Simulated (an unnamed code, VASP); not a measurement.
# Cross-check of InNi2SbO6 between VASP and the unnamed code, part 2 of 2

One calculation is typed for both programs; each brings its own data sets. How far apart do they land? The two relaxations start from unlike cells of this crystal (the structure described is the unnamed code's start), so only their ends are compared.

VASP 6.6.1 and the unnamed code.

So far: The starting structure; the unnamed code: relaxation of cell and atoms, LDA, DFT+U; VASP: relaxation of cell and atoms, LDA, DFT+U.

## (3) VASP: relaxation of cell and atoms, LDA, DFT+U (continued)

Level of this step: LDA, DFT+U (Ni d 6.2 eV), spin-polarised from an antiferromagnetic start; plane waves and PAW (In_d, Ni, Sb, O) (VASP).

Numbers of over 12 decimals in the logs are rounded to 6 here.

Parts of OUTCAR (step 3):

```text
ion  position               nearest neighbor table
   1  0.207  0.207  0.207-  10 2.08   9 2.08   8 2.08   7 2.24   6 2.24   5 2.24   2 2.86   3 3.03
                             3 3.03   3 3.03   2 3.43   2 3.43   2 3.43   4 3.67   4 3.67   4 3.67
   2  1.000  1.000  1.000-   8 1.97  10 1.97   9 1.97   7 2.06   5 2.06   6 2.06   1 2.86   4 2.99
                             4 2.99   4 2.99   1 3.43   1 3.43   1 3.43
   3  0.495  0.495  0.495-   5 1.99   6 1.99   7 1.99   9 2.07   8 2.07  10 2.07   4 2.79   1 3.03
                             1 3.03   1 3.03
   4  0.697  0.697  0.697-   7 1.98   6 1.98   5 1.98   9 2.03   8 2.03  10 2.03   3 2.79   2 2.99
                             2 2.99   2 2.99   1 3.67   1 3.67   1 3.67   1 3.83   1 3.83   1 3.83
   5  0.781  0.096  0.405-   4 1.98   3 1.99   2 2.06   1 2.24
   6  0.096  0.405  0.781-   4 1.98   3 1.99   2 2.06   1 2.24
   7  0.405  0.781  0.096-   4 1.98   3 1.99   2 2.06   1 2.24
   8  0.294  0.877  0.625-   2 1.97   4 2.03   3 2.07   1 2.08
   9  0.877  0.625  0.294-   2 1.97   4 2.03   3 2.07   1 2.08
  10  0.625  0.294  0.877-   2 1.97   4 2.03   3 2.07   1 2.08

  LATTYP: Found a trigonal (rhomboedric) cell.
 ALAT       =     5.4677660542
 COS(alpha) =     0.5596741322

 Subroutine GETGRP returns: Found  3 space group operations
 (whereof  3 operations were pure point group operations)

The static configuration has the point symmetry C_3 .

 Found     40 irreducible k-points:

   k-points           NKPTS =     40   k-points in BZ     NKDIM =     40   number of bands    NBANDS=     53

   dimension x,y,z NGX =    48 NGY =   48 NGZ =   48
   dimension x,y,z NGXF=    96 NGYF=   96 NGZF=   96

   ENCUT  =  600.0 eV  44.10 Ry    6.64 a.u.  10.92 10.92 10.92*2*pi/ulx,y,z

   NELECT =      74.0000    total number of electrons

 k-points in reciprocal lattice and weights: Automatic mesh
   0.00000000  0.00000000  0.00000000       0.005
   0.16666667  0.00000000 -0.00000000       0.028
   0.33333333  0.00000000  0.00000000       0.028
   0.50000000  0.00000000  0.00000000       0.014
   0.16666667  0.16666667 -0.00000000       0.028
   0.33333333  0.16666667  0.00000000       0.028
  -0.33333333 -0.00000000 -0.16666667       0.028
   0.50000000  0.16666667 -0.00000000       0.028
   0.50000000 -0.00000000 -0.16666667       0.028
[...]
-0.33333333  0.50000000  0.33333333       0.028
   0.50000000  0.50000000  0.50000000       0.005

atom =   2  type =  2  l = 2

 onsite density matrix

spin component  1

  0.7073  0.3605 -0.0000  0.0931 -0.0000
  0.3605  0.4744  0.0000 -0.0000  0.0931
 -0.0000  0.0000  0.9800  0.0000 -0.0000
  0.0931 -0.0000  0.0000  0.4744 -0.3605
 -0.0000  0.0931 -0.0000 -0.3605  0.7073

spin component  2

  1.0084 -0.0325  0.0000 -0.0094  0.0000
 -0.0325  1.0258  0.0000  0.0000 -0.0094
  0.0000  0.0000  0.9817 -0.0000 -0.0000
 -0.0094  0.0000 -0.0000  1.0258  0.0325
  0.0000 -0.0094 -0.0000  0.0325  1.0084

 occupancies and eigenvectors

  o =  0.2007  v =  0.4757 -0.5067  0.0000 -0.6265 -0.3527  0.0000  0.0000  0.0000  0.0000  0.0000      0.0000  0.0000  0.0000  0.0000  0.0000  0.0000  0.0000  0.0000  0.0000  0.0000
  o =  0.2007  v = -0.3527  0.6265 -0.0000 -0.5067 -0.4757  0.0000  0.0000  0.0000  0.0000  0.0000      0.0000  0.0000  0.0000  0.0000  0.0000  0.0000  0.0000  0.0000  0.0000  0.0000
  o =  0.9800  v =  0.0000  0.0000 -1.0000  0.0000  0.0000  0.0000  0.0000  0.0000  0.0000  0.0000      0.0000  0.0000  0.0000  0.0000  0.0000  0.0000  0.0000  0.0000  0.0000  0.0000
[...]
o =  0.9807  v = -0.6240  0.3622 -0.0000 -0.4465 -0.5292  0.0000  0.0000  0.0000  0.0000  0.0000      0.0000  0.0000  0.0000  0.0000  0.0000  0.0000  0.0000  0.0000  0.0000  0.0000
  o =  0.9831  v =  0.0000  0.0000  0.0000  0.0000  0.0000  0.0000 -0.0000 -1.0000  0.0000  0.0000      0.0000  0.0000  0.0000  0.0000  0.0000  0.0000  0.0000  0.0000  0.0000  0.0000
  o =  0.9846  v = -0.0000  0.0000  1.0000 -0.0000  0.0000  0.0000  0.0000  0.0000  0.0000  0.0000      0.0000  0.0000  0.0000  0.0000  0.0000  0.0000  0.0000  0.0000  0.0000  0.0000
  o =  1.0450  v = -0.4506 -0.5362 -0.0000  0.6180 -0.3571  0.0000  0.0000  0.0000  0.0000  0.0000      0.0000  0.0000  0.0000  0.0000  0.0000  0.0000  0.0000  0.0000  0.0000  0.0000
  o =  1.0450  v =  0.3571  0.6180  0.0000  0.5362 -0.4506  0.0000  0.0000  0.0000  0.0000  0.0000      0.0000  0.0000  0.0000  0.0000  0.0000  0.0000  0.0000  0.0000  0.0000  0.0000

 average (electrostatic) potential at core
       1 -92.2567       2 -83.6160       3 -83.8156       4 -86.9796       5 -68.8560
       6 -68.8560       7 -68.8560       8 -68.7574       9 -68.7574      10 -68.7574

 E-fermi :   6.6404

 spin component 1
 k-point     1 :       0.0000    0.0000    0.0000
  band No.  band energies     occupation
    ...
     33       5.3107      1.00000
     34       5.3276      1.00000
     35       5.3276      1.00000
     36       5.9764      1.00000
     37       5.9764      1.00000
     38       8.0453      0.00000
     39      10.5563      0.00000
     40      10.5563      0.00000
     41      11.3640      0.00000
     42      14.0311      0.00000
    ...

 k-point     2 :       0.1667    0.0000   -0.0000
  band No.  band energies     occupation
    ...
     33       5.0133      1.00000
     34       5.1982      1.00000
     35       5.3725      1.00000
     36       5.8952      1.00000
     37       6.0569      1.00000
     38       8.6378      0.00000
     39      10.4384      0.00000
     40      10.5271      0.00000
     41      11.5759      0.00000
     42      13.6962      0.00000
    ...

 k-point     3 :       0.3333    0.0000    0.0000
  band No.  band energies     occupation
    ...
     33       4.9122      1.00000
     34       5.0565      1.00000
     35       5.2579      1.00000
     36       5.7875      1.00000
     37       6.1498      1.00000
     38       9.5388      0.00000
     39      10.3628      0.00000
     40      10.4940      0.00000
     41      11.5228      0.00000
     42      13.4847      0.00000
    ...

 k-point     4 :       0.5000    0.0000    0.0000
  band No.  band energies     occupation
    ...
     33       4.8321      1.00000
     34       4.9890      1.00000
     35       5.2155      1.00000
     36       5.7388      1.00000
     37       6.1780      1.00000
     38       9.8644      0.00000
     39      10.4175      0.00000
     40      10.5521      0.00000
     41      11.2500      0.00000
     42      13.6527      0.00000
    ...

 k-point     5 :       0.1667    0.1667   -0.0000
  band No.  band energies     occupation
    ...
     33       5.0080      1.00000
     34       5.2358      1.00000
     35       5.3911      1.00000
     36       5.8995      1.00000
     37       5.9698      1.00000
     38       8.7734      0.00000
     39      10.4143      0.00000
     40      10.5440      0.00000
     41      11.6071      0.00000
     42      13.6799      0.00000
    ...

 k-point     6 :       0.3333    0.1667    0.0000
  band No.  band energies     occupation
    ...
     33       4.9996      1.00000
     34       5.1787      1.00000
     35       5.3211      1.00000
     36       5.6669      1.00000
     37       6.0507      1.00000
     38       9.5572      0.00000
     39      10.3627      0.00000
     40      10.4612      0.00000
     41      11.6375      0.00000
     42      13.5156      0.00000
    ...

  Total       -0.0102217     -0.0102217     -0.0166567      0.0000233     -0.0000000      0.0000000
  in kB       -0.1562288     -0.1562288     -0.2545809      0.0003567     -0.0000000      0.0000000
  external PRESSURE =      -0.1890128 kB  Pullay stress =       0.0000000 kB

  energy-cutoff  :      600.00
  volume of cell :      104.83
      direct lattice vectors                 reciprocal lattice vectors
     2.565925071  1.481433642  4.596167343     0.194861773  0.112503179  0.072524187
    -2.565921437  1.481439935  4.596167343    -0.194861497  0.112503657  0.072524187
    -0.000003634 -2.962872638  4.596167353    -0.000000276 -0.225006835  0.072524210

 POSITION                                       TOTAL-FORCE (eV/Angst)
 -----------------------------------------------------------------------------------
     -0.00000     -0.00000      2.85705         0.000000      0.000000      0.001864
     -0.00000     -0.00000     13.78651        -0.000000     -0.000000     -0.000603
     -0.00000     -0.00000      6.82408        -0.000000     -0.000000     -0.000107
     -0.00000     -0.00000      9.61515        -0.000000     -0.000000     -0.001647
      1.75869      0.09880      5.89014         0.000589     -0.002715      0.000366
     -0.79378     -1.57248      5.89014        -0.002646      0.000848      0.000366
     -0.96492      1.47367      5.89014         0.002057      0.001868      0.000366
     -1.49649     -0.11700      8.25271         0.002185      0.000802     -0.000202
      0.64692      1.35450      8.25271        -0.000398     -0.002294     -0.000202
      0.84957     -1.23750      8.25271        -0.001787      0.001492     -0.000202
 -----------------------------------------------------------------------------------
    total drift:                                0.001015      0.004441     -0.000732

  FREE ENERGIE OF THE ION-ELECTRON SYSTEM (eV)
  ---------------------------------------------------
  free  energy   TOTEN  =       -64.0636555635 eV

  energy  without entropy=      -64.0636555635  energy(sigma->0) =      -64.06365556

 reached required accuracy - stopping structural energy minimisation

 total charge
# of ion       s       p       d       tot
------------------------------------------
    1        0.658   0.698  10.089  11.446
    2        0.383   0.526   8.359   9.268
    3        0.371   0.497   8.329   9.196
    4        0.957   1.076   0.299   2.332
    5        1.551   3.464   0.000   5.015
    6        1.551   3.464   0.000   5.015
    7        1.551   3.464   0.000   5.015
    8        1.550   3.481   0.000   5.031
    9        1.550   3.481   0.000   5.031
   10        1.550   3.481   0.000   5.031
--------------------------------------------------
tot         11.672  23.633  27.076  62.381

 magnetization (x)
# of ion       s       p       d       tot
------------------------------------------
    1       -0.001  -0.001  -0.001  -0.003
    2       -0.001  -0.001  -1.704  -1.706
    3        0.001   0.001   1.708   1.710
    4        0.002   0.000   0.001   0.003
    5        0.001  -0.005   0.000  -0.005
    6        0.001  -0.005   0.000  -0.005
    7        0.001  -0.005   0.000  -0.005
    8       -0.001   0.004   0.000   0.003
    9       -0.001   0.004   0.000   0.003
   10       -0.001   0.004   0.000   0.003
--------------------------------------------------
tot         -0.000  -0.005   0.005  -0.000

[... 6 further parts left out ...]
```

CONTCAR:

```
InNi2SbO6
   1.00000000000000
     2.5659250710357027    1.4814336417049419    4.5961673431405377
    -2.5659214374962200    1.4814399352505114    4.5961673431405377
    -0.0000036335394255   -2.9628726377285362    4.5961673533114276
  In              Ni              Sb              O
     1     2     1     6
Direct
     0.2072053376043288    0.2072053376043288    0.2072054050043305
     0.9998557496127345    0.9998557496127345    0.9998560768127404
     0.4949104994736995    0.4949104994736995    0.4949106610736987
     0.6973306294631276    0.6973306294631276    0.6973308574631251
     0.7809955648020448    0.0955913080393282    0.4049454461525984
     0.0955912445393248    0.4049452435525926    0.7809958309020401
     0.4049451803525945    0.7809958164020443    0.0955913222393256
     0.2937498297595408    0.8769665319073662    0.6248468821852269
     0.8769665312073678    0.6248465589852281    0.2937501536595378
     0.6248465769852297    0.2937498471595388    0.8769668197073655
```

The magnetic state follows from one typed start and may not be the lowest. The run keeps the 3 symmetry operations of its start, so it cannot find a distortion of lower symmetry.

## (4) Side by side

Known differences besides the potentials themselves: VASP starts from the moments at which the unnamed code ended; U acts on the PAW sphere in VASP and on atomic orbitals in the unnamed code, so only states and trends compare; the two LDA forms differ slightly; the data sets hold 100 valence electrons in the unnamed code (on its default PAW (the set named soft_2) files) and 74 in VASP; the cutoff is 420 eV in the unnamed code and 600 eV in VASP; VASP's log shows a relativistic correction to its local exchange, the unnamed code's none; site moments are counted in spheres of each program's own size. Total energies have different zeros and are not compared.

Compared:

```
                                         quantity  unnamed   VASP  difference
                                      volume (Å³)  107.63  104.83     +2.67 %
edge a after relaxation, in the typed setting (Å)   5.514   5.468     +0.84 %
                               moment on Ni3 (μB)    1.64    1.71       -0.07
                               moment on Ni2 (μB)   -1.63   -1.71       +0.08
```

## (5) Results

```json
{
 "difference in volume (relaxation of cell and atoms, LDA, DFT+U)": "2.7 %"
}
```

The difference in volume is 2.7 % (relaxation of cell and atoms, LDA, DFT+U). The data sets hold unlike numbers of valence electrons (100 in the unnamed code and 74 in VASP), so part of the differences may come from the potentials. What causes the difference of the relaxation of cell and atoms, LDA, DFT+U pair stays open here. How closely two codes agree says nothing of how well the functional describes the real material.

Wall times of the underlying runs (cell relaxation, LDA+U, spin-polarised, InNi2SbO6, 10 atoms, k-mesh 6×6×6), on shared hosts:

| program | cutoff | hardware | wall time |
| --- | --- | --- | --- |
| VASP | 600 eV | 2 MPI ranks of Intel Xeon Platinum 8488C (Sapphire Rapids) | not given |
| unnamed code | 420 eV | 1 × NVIDIA GB200 with 16 threads of Arm Neoverse V2 | 9.5 s |

[Lines on the potential files, build, host, timing and source positions are cut from VASP's logs without a mark.]

[Logs are printed without paths, hosts, clocks, repeated set-up lines and the standing remarks that a program may print on its own settings, such as how far it seeks lower states.]

[Hosts, paths, dates, database ids (printed as entryN), source tags and the programs' standing remarks are cut or masked in the printed files.]

[VASP runs that did not converge can be left out without a line of their own.]
